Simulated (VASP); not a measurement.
# Sn4Pd (Ccce) in VASP: single point with PBEsol

Aim: the single point of Sn4Pd with PBEsol.

Program: VASP 6.6.1. These are calculated values, not measurements. Logs are shortened: lines on timing, memory, paths and dates and some standing lists are left out, and cuts for length are marked.

## (1) The cell of the first run

Symmetry: Ccce, No. 68, orthorhombic system. Conventional cell: a = 6.328 Å, b = 11.157 Å, c = 6.274 Å, α = 90.00°, β = 90.00°, γ = 90.00°. Sn (site symmetry 1) has 2 Pd at 2.73 to 2.76 Å and 10 Sn at 2.93 to 3.59 Å within 3.6 Å. Pd (site symmetry 222) has 8 Sn at 2.73 to 2.76 Å within 3.6 Å.

## (2) Single point, PBEsol (22.15 Å³/atom)

File INCAR:

```
PREC = Accurate
ENCUT = 520
EDIFF = 1E-7
ISMEAR = 0
SIGMA = 0.1
LREAL = F
LASPH = T
NELM = 60
ALGO = Fast
ISIF = 2
LWAVE = F
LCHARG = F
GGA = PS
NBANDS = 77
```

File KPOINTS:

```
regular mesh
0
Gamma
  6 6 6
```

File POSCAR:

```
Sn4Pd
1.0
    3.1638040474     -5.5785567597      0.0000000000
    3.1638040474      5.5785567597      0.0000000000
    0.0000000000      0.0000000000      6.2742159715
Sn Pd
8 2
Direct
    0.9618099242      0.7065971179      0.8315566957
    0.0381900758      0.2934028821      0.8315566957
    0.7065971179      0.9618099242      0.1684433043
    0.2934028821      0.0381900758      0.1684433043
    0.5381900758      0.7934028821      0.6684433043
    0.4618099242      0.2065971179      0.6684433043
    0.7934028821      0.5381900758      0.3315566957
    0.2065971179      0.4618099242      0.3315566957
    0.5000000000      0.5000000000      0.0000000000
    0.0000000000      0.0000000000      0.5000000000
```

Potentials or basis: VASP PAW PBE potentials, release 64 (Sn_d, Pd).

The run is started by

```bash
$ cat potpaw_PBE.64/Sn_d/POTCAR potpaw_PBE.64/Pd/POTCAR > POTCAR
$ mpirun -np 1 vasp_std > vasp.out
```

OUTCAR:

```text
PREC = Accurate
   ENCUT = 520
   EDIFF = 1E-7
   ISMEAR = 0
   LREAL = F
   LASPH = T
   NELM = 60
   ISIF = 2
   GGA = PS

 ion  position               nearest neighbor table
   1  0.962  0.707  0.832-  10 2.73   9 2.76   2 2.93   4 2.98   5 3.21   7 3.31   7 3.31   6 3.33
                             6 3.33   2 3.54   3 3.55   5 3.59
   2  0.038  0.293  0.832-  10 2.73   9 2.76   1 2.93   3 2.98   6 3.21   8 3.31   8 3.31   5 3.33
                             5 3.33   1 3.54   4 3.55   6 3.59
   3  0.707  0.962  0.168-  10 2.73   9 2.76   4 2.93   2 2.98   7 3.21   5 3.31   5 3.31   8 3.33
                             8 3.33   4 3.54   1 3.55   7 3.59
   4  0.293  0.038  0.168-  10 2.73   9 2.76   3 2.93   1 2.98   8 3.21   6 3.31   6 3.31   7 3.33
                             7 3.33   3 3.54   2 3.55   8 3.59
   5  0.538  0.793  0.668-   9 2.73  10 2.76   6 2.93   8 2.98   1 3.21   3 3.31   3 3.31   2 3.33
                             2 3.33   6 3.54   7 3.55   1 3.59
   6  0.462  0.207  0.668-   9 2.73  10 2.76   5 2.93   7 2.98   2 3.21   4 3.31   4 3.31   1 3.33
                             1 3.33   5 3.54   8 3.55   2 3.59
   7  0.793  0.538  0.332-   9 2.73  10 2.76   8 2.93   6 2.98   3 3.21   1 3.31   1 3.31   4 3.33
                             4 3.33   8 3.54   5 3.55   3 3.59
   8  0.207  0.462  0.332-   9 2.73  10 2.76   7 2.93   5 2.98   4 3.21   2 3.31   2 3.31   3 3.33
                             3 3.33   7 3.54   6 3.55   4 3.59
   9  0.500  0.500  0.000-   5 2.73   6 2.73   7 2.73   8 2.73   1 2.76   2 2.76   3 2.76   4 2.76

  10  0.000  0.000  0.500-   1 2.73   2 2.73   3 2.73   4 2.73   5 2.76   6 2.76   7 2.76   8 2.76

  LATTYP: Found a base centered orthorhombic cell.
 ALAT       =     6.3276080948
 B/A-ratio  =     1.7632434487
 C/A-ratio  =     0.9915620369

  Lattice vectors:

 A1 = (   3.1638040474,  -5.5785567597,   0.0000000000)
 A2 = (   3.1638040474,   5.5785567597,   0.0000000000)
 A3 = (   0.0000000000,   0.0000000000,   6.2742159715)

Analysis of symmetry for initial positions (statically):
=====================================================================
 Subroutine PRICEL returns:
 Original cell was already a primitive cell.

 Routine SETGRP: Setting up the symmetry group for a
 base centered orthorhombic supercell.

 Subroutine GETGRP returns: Found  8 space group operations
 (whereof  4 operations were pure point group operations)
 out of a pool of  8 trial point group operations.

The static configuration has the point symmetry D_2 .
 The point group associated with its full space group is D_2h.

Analysis of symmetry for dynamics (positions and initial velocities):
=====================================================================
 Subroutine PRICEL returns:
 Original cell was already a primitive cell.

 Routine SETGRP: Setting up the symmetry group for a
 base centered orthorhombic supercell.

 Subroutine GETGRP returns: Found  8 space group operations
 (whereof  4 operations were pure point group operations)
 out of a pool of  8 trial point group operations.

The dynamic configuration has the point symmetry D_2 .
 The point group associated with its full space group is D_2h.

 Subroutine INISYM returns: Found  8 space group operations
 (whereof  4 operations are pure point group operations),
 and found     1 'primitive' translations

----------------------------------------------------------------------------------------

                                     Primitive cell

  volume of cell :     221.4731

  direct lattice vectors                    reciprocal lattice vectors
     3.163804047 -5.578556760  0.000000000     0.158037600 -0.089628917  0.000000000
     3.163804047  5.578556760  0.000000000     0.158037600  0.089628917  0.000000000
     0.000000000  0.000000000  6.274215972     0.000000000  0.000000000  0.159382464

  length of vectors
     6.413263722  6.413263722  6.274215972     0.181684413  0.181684413  0.159382464

  position of ions in fractional coordinates (direct lattice)
     0.961809924  0.706597118  0.831556696
     0.038190076  0.293402882  0.831556696
     0.706597118  0.961809924  0.168443304
     0.293402882  0.038190076  0.168443304
     0.538190076  0.793402882  0.668443304
     0.461809924  0.206597118  0.668443304
     0.793402882  0.538190076  0.331556696
     0.206597118  0.461809924  0.331556696
     0.500000000  0.500000000  0.000000000
     0.000000000  0.000000000  0.500000000

  ion indices of the primitive-cell ions
   primitive index   ion index
                 1           1
                 2           2
                 3           3
                 4           4
                 5           5
                 6           6
                 7           7
                 8           8
                 9           9
                10          10

----------------------------------------------------------------------------------------

 KPOINTS: regular mesh

Automatic generation of k-mesh.
 Grid dimensions read from file:
 generate k-points for:    6    6    6

 Generating k-lattice:

  Cartesian coordinates                     Fractional coordinates (reciprocal lattice)
     0.026339600 -0.014938153  0.000000000     0.166666667 -0.000000000  0.000000000
     0.026339600  0.014938153  0.000000000    -0.000000000  0.166666667  0.000000000
     0.000000000  0.000000000  0.026563744     0.000000000  0.000000000  0.166666667

  Length of vectors
     0.030280735  0.030280735  0.026563744

  Shift w.r.t. Gamma in fractional coordinates (k-lattice)
     0.000000000  0.000000000  0.000000000

 Subroutine IBZKPT returns following result:
 ===========================================

 Found     52 irreducible k-points:

 Following reciprocal coordinates:
            Coordinates               Weight
  0.000000  0.000000  0.000000      1.000000
  0.166667  0.000000  0.000000      4.000000
  0.333333  0.000000  0.000000      4.000000
  0.500000  0.000000  0.000000      2.000000
  0.166667  0.166667  0.000000      2.000000
  0.333333  0.166667  0.000000      4.000000
[... 16 lines left out ...]
  0.333333  0.333333  0.166667      4.000000
  0.500000  0.333333  0.166667      8.000000
 [... further k-points ...]
   k-points           NKPTS =     52   k-points in BZ     NKDIM =     52   number of bands    NBANDS=     77
   number of dos      NEDOS =    301   number of ions     NIONS =     10
   total plane-waves  NPLWV = 110592
   dimension x,y,z NGX =    48 NGY =   48 NGZ =   48
   dimension x,y,z NGXF=    96 NGYF=   96 NGZF=   96
   ions per type =               8   2
   NGX,Y,Z   is equivalent  to a cutoff of  12.44, 12.44, 12.72 a.u.
   NGXF,Y,Z  is equivalent  to a cutoff of  24.89, 24.89, 25.44 a.u.
 SYSTEM =  unknown system
   PREC   = accura    normal or accurate (medium, high low for compatibility)
   ISTART =      0    job   : 0-new  1-cont  2-samecut
   ICHARG =      2    charge: 1-file 2-atom 10-const
   ISPIN  =      1    spin polarized calculation?
   LNONCOLLINEAR =      F non collinear calculations
   LSORBIT =      F    spin-orbit coupling
   LASPH  =      T    aspherical Exc in radial PAW
   ENCUT  =  520.0 eV  38.22 Ry    6.18 a.u.  11.92 11.92 11.67*2*pi/ulx,y,z
   NELM   =     60;   NELMIN=  2; NELMDL= -5     # of ELM steps
   EDIFF  = 0.1E-06   stopping-criterion for ELM
   LREAL  =      F    real-space projection
   EDIFFG = 0.1E-05   stopping-criterion for IOM
   NSW    =      0    number of steps for IOM
   IBRION =     -1    ionic relax: 0-MD 1-quasi-New 2-CG
   NFREE  =      0    steps in history (QN), initial steepest desc. (CG)
   ISIF   =      2    stress and relaxation
   ISYM   =      2    0-nonsym 1-usesym 2-fastsym
   POTIM  = 0.5000    time-step for ionic-motion
   TEBEG  =    0.0;   TEEND  =   0.0 temperature during run
   PSTRESS=    0.0 pullay stress
   NELECT =     132.0000    total number of electrons
   NUPDOWN=      -1.0000    fix difference up-down
   EMIN   =  10.00;   EMAX   =-10.00  energy-range for DOS
   EFERMI =   0.00;   METHOD = LEGACY
   ISMEAR =     0;   SIGMA  =   0.10  broadening in eV -4-tet -1-fermi 0-gaus
   EFERMI_NEDOS =   21; number of points for ismear=-14 and -15
   IALGO  =     68    algorithm
   IMIX   =      4    mixing-type and parameters
     AMIX     =   0.40;   BMIX     =  1.00
     AMIX_MAG =   1.60;   BMIX_MAG =  1.00
  volume/ion in A,a.u.               =      22.15       149.46
  Fermi-wavevector in a.u.,A,eV,Ry     =   1.377714  2.603503 25.825175  1.898097
  Thomas-Fermi vector in A             =   2.502842
   LORBIT       =      0    0 simple, 1 ext, 2 COOP (PROOUT), +10 PAW based schemes
   GGA     = PS    functional components
   LHFCALC =     F    Hartree Fock is set to
   AEXX    =    0.0000 exact exchange contribution
   IVDW    =     0    specifies the selected vdW correction
   LEPSILON=     F    determine dielectric tensor
   LRPA    =     F    only Hartree local field effects (RPA)
 non-spin polarized calculation
 RMM-DIIS sequential band-by-band and
 Gauss-broadening in eV      SIGMA  =   0.10
  energy-cutoff  :      520.00
  volume of cell :      221.47
 maximum number of plane-waves:      6003
   NGX = 23   NGY = 23   NGZ = 23

 number of electron     132.0000011 magnetization

 Free energy of the ion-electron system (eV)
  ---------------------------------------------------
  ext. energy  EPLUGINS =         0.00000000
  ---------------------------------------------------
  free energy    TOTEN  =       -48.56048894 eV

  energy without entropy =      -48.54413347  energy(sigma->0) =      -48.55231120

 E-fermi :   9.5823     XC(G=0): -11.3425

 val. band max:        9.5790935383   @ k =   0.0000   0.0000   0.0000
 cond. band min:       9.5884786802   @ k =   0.5000   0.5000   0.0000
 fundamental gap:      0.0093851419
 Fermi energy:         9.5822601099

 k-point     1 :       0.0000    0.0000    0.0000
  band No.  band energies     occupation
      1     -12.0114      2.00000
      2     -12.0093      2.00000
      3     -11.9843      2.00000
      4     -11.9447      2.00000
      5     -11.9319      2.00000
      6     -11.9304      2.00000
[... 69 lines left out ...]
     76      14.9897      0.00000
     77      15.0410      0.00000
[... 1838 lines left out ...]
     76      13.7279      0.00000
     77      13.8589      0.00000

 [... further k-points ...]

------------------------ aborting loop because EDIFF is reached ----------------------------------------

  FORCE on cell =-STRESS in cart. coord.  units (eV):
  Direction    XX          YY          ZZ          XY          YZ          ZX
  --------------------------------------------------------------------------------------
  -------------------------------------------------------------------------------------
  Total        6.8681005      6.8123246      6.8246693      0.0000000      0.0000000      0.0000000
  in kB       49.6851186     49.2816252     49.3709291      0.0000000      0.0000000      0.0000000
  external PRESSURE =      49.4458910 kB  Pullay stress =       0.0000000 kB

 VOLUME and BASIS-vectors are now :
 -----------------------------------------------------------------------------
  energy-cutoff  :      520.00
  volume of cell :      221.47
      direct lattice vectors                 reciprocal lattice vectors
     3.163804047 -5.578556760  0.000000000     0.158037600 -0.089628917  0.000000000
     3.163804047  5.578556760  0.000000000     0.158037600  0.089628917  0.000000000
     0.000000000  0.000000000  6.274215972     0.000000000  0.000000000  0.159382464

 POSITION                                       TOTAL-FORCE (eV/Angst)
 -----------------------------------------------------------------------------------
      5.27851     -1.42372      5.21737         0.006226      0.001602     -0.002537
      1.04910      1.42372      5.21737        -0.006226     -0.001602     -0.002537
      5.27851      1.42372      1.05685         0.006226     -0.001602      0.002537
      1.04910     -1.42372      1.05685        -0.006226      0.001602      0.002537
      4.21290      1.42372      4.19396        -0.006226     -0.001602      0.002537
      2.11471     -1.42372      4.19396         0.006226      0.001602      0.002537
      4.21290     -1.42372      2.08026        -0.006226      0.001602     -0.002537
      2.11471      1.42372      2.08026         0.006226     -0.001602     -0.002537
      3.16380      0.00000      0.00000         0.000000     -0.000000      0.000000
      0.00000      0.00000      3.13711         0.000000      0.000000      0.000000
 -----------------------------------------------------------------------------------
    total drift:                                0.000000     -0.000000     -0.000000

  FREE ENERGIE OF THE ION-ELECTRON SYSTEM (eV)
  ---------------------------------------------------
  free  energy   TOTEN  =       -48.5604889359 eV

  energy  without entropy=      -48.5441334730  energy(sigma->0) =      -48.55231120
```

Wall time 15 min (1 thread of Oxide Virtual Turin-like, shared host); peak memory 0.72 GiB.

What came out:

```
Free energy            : -48.5605 eV
Pressure               : 4.9 GPa
Largest force          : 0.007 eV/Å
Band gap on the k mesh : zero (bands 66 and 67 overlap by 0.97 eV)
```

Forces in eV/Å, atoms in the order of the input:
```
Sn   0.006  0.002 -0.003
Sn  -0.006 -0.002 -0.003
Sn   0.006 -0.002  0.003
Sn  -0.006  0.002  0.003
Sn  -0.006 -0.002  0.003
Sn   0.006  0.002  0.003
Sn  -0.006  0.002 -0.003
Sn   0.006 -0.002 -0.003
Pd   0.000  0.000  0.000
Pd   0.000  0.000  0.000
```

Levels at points of the mesh, in eV from the Fermi level:
```tsv
k point	band 64	band 65	band 66	band 67	band 68	band 69
(0.00, 0.00, 0.00)	-2.10	-0.78	-0.55	-0.42	-0.12	0.00
(0.50, 0.00, 0.00)	-1.51	-1.07	-1.07	1.16	1.16	1.66
(0.50, 0.50, 0.00)	-1.58	-0.84	0.01	0.10	0.87	1.52
(0.00, 0.00, 0.50)	-2.68	-1.18	-1.18	2.80	2.80	2.91
(0.50, 0.00, 0.50)	-1.04	-0.43	-0.43	0.33	0.33	1.31
(0.50, 0.50, 0.50)	-0.88	-0.21	-0.21	0.55	0.55	0.98
```

Caveat: the cell stands under pressure; the PAW data sets were made with another functional, which shifts forces and pressure a little; spin-orbit coupling is left out, which moves the levels of the heavy elements.
